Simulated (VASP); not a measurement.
Wanted: the native input for a VASP 6.6.1 run.

- Task: single point
- Functional: PBEsol
- Potentials or basis: VASP PAW PBE potentials, release 64 (Ta_pv, Ti_sv, N, C)
- Cutoff: 520 eV
- k mesh: 10 × 10 × 10
- Occupations: fermi-dirac, width 0.05 eV
- Spin: no spin polarisation
- Ladder: free
- Further INCAR settings: ALGO = Normal; EDIFF = 1e-07; NBANDS = 24

The structure of TaTiCN lies in POSCAR:

```
TaTiCN
1.0
    1.5465851296      0.8929213409      5.0847664385
   -1.5465851296      0.8929213409      5.0847664385
    0.0000000000     -1.7858426818      5.0847664385
Ta Ti N C
1 1 1 1
Direct
    0.7469410000      0.7469410000      0.7469410000
    0.2543920000      0.2543920000      0.2543920000
    0.5007100000      0.5007100000      0.5007100000
    0.9979560000      0.9979560000      0.9979560000
```

The cell comes from a database or a generator and needn't be the stable form of this composition.

The input as run:

INCAR

```
PREC = Accurate
ENCUT = 520
EDIFF = 1E-7
ISMEAR = -1
SIGMA = 0.05
LREAL = False
LASPH = True
NELM = 60
ALGO = Normal
ISIF = 2
LWAVE = False
LCHARG = False
GGA = PS
NBANDS = 24
```

KPOINTS

```
Automatic mesh
0
Gamma
  10 10 10
```

Potentials or basis: VASP PAW PBE potentials, release 64 (Ta_pv, Ti_sv, N, C).

Run with:

```sh
$ cat potpaw_PBE.64/Ta_pv/POTCAR potpaw_PBE.64/Ti_sv/POTCAR potpaw_PBE.64/N/POTCAR potpaw_PBE.64/C/POTCAR > POTCAR
$ mpirun -np 1 vasp_std > vasp.out
```

It gave:

* Pressure: -8.3 GPa
* Largest force: 0.116 eV/Å
* Band gap on the k mesh: none (metal or under the smearing width)

Caveat: the PAW data sets were made with another functional, which shifts forces and pressure a little.

It took 2.1 min on 1 thread of Intel(R) Xeon(R) 6975P-C (Granite Rapids) (shared host), peak memory 0.33 GiB.
